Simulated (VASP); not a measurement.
Wanted: the native input for a VASP 6.6.1 run.

| Quantity | Value |
| --- | --- |
| Task | single point |
| Functional | PBE |
| Potentials or basis | VASP PAW PBE potentials, release 64 (Na_pv, Sc_sv, Se) |
| Cutoff | 520 eV |
| k mesh | 2 × 2 × 2 |
| Occupations | fermi-dirac, width 0.1 eV |
| Spin | no spin polarisation |
| Dipole correction | no |
| Further INCAR settings | LREAL = Auto; ALGO = Fast; EDIFF = 1e-07; NBANDS = 70 |

The structure of Na3Sc4Se8 (a cell with a defect) lies in POSCAR:

```
Na3Sc4Se8
1.0
    3.9447796000      6.8325586900     -0.0000016400
   -3.9447796000      6.8325586900     -0.0000016400
    0.0000000000     -2.2775179000      6.9478995500
Na Sc Se
3 4 8
Direct
   -0.0004784196     -0.4995729698      0.0006465522
    0.4995523921      0.0004264080      0.0006531211
    0.4994598397      0.5004249127      0.0005884713
    0.2479676262      0.2489268686      0.4980622978
    0.2464727619      0.7534207293      0.5006313944
    0.7524759258      0.2474155163      0.5006313944
    0.7509392614      0.7518987573      0.5031613424
    0.1189474086      0.1198901735      0.7175464118
    0.3803683596      0.3813134061      0.2817972878
    0.1206013440      0.6187237232      0.7170823609
    0.3811461675      0.8792693072      0.2841363858
    0.6177663725      0.1215601966      0.7170842320
    0.8783100287      0.3821023318      0.2841349465
    0.6185752524      0.6195192849      0.7194646374
    0.8799948892      0.8809348657      0.2837136423
```

One way to write it, as run:

INCAR

```
ALGO = Fast
EDIFF = 1E-7
ENCUT = 520
GGA = PE
ISIF = 2
ISMEAR = -1
LASPH = T
LCHARG = T
LELF = T
LREAL = Auto
LVHAR = T
LWAVE = F
NBANDS = 70
NELM = 100
PREC = Accurate
SIGMA = 0.1
```

KPOINTS

```
k-points
0
Gamma
  2 2 2
```

Potentials or basis: VASP PAW PBE potentials, release 64 (Na_pv, Sc_sv, Se).

Command:

```sh
$ cat potpaw_PBE.64/Na_pv/POTCAR potpaw_PBE.64/Sc_sv/POTCAR potpaw_PBE.64/Se/POTCAR > POTCAR
$ mpirun -np 1 vasp_std > vasp.out
```

It gave:

| Item | Value |
| --- | --- |
| Pressure | -0.5 GPa |
| Largest force | 0.029 eV/Å |
| Band gap on the k mesh | none (metal or under the smearing width) |

Caveat: the k mesh is coarse (spacing up to 0.47 Å⁻¹), so the values aren't converged.

It took 21 min on 1 thread of Intel(R) Xeon(R) Platinum 8375C CPU @ 2.90GHz (Ice Lake), on a shared host, peak memory 0.51 GiB.
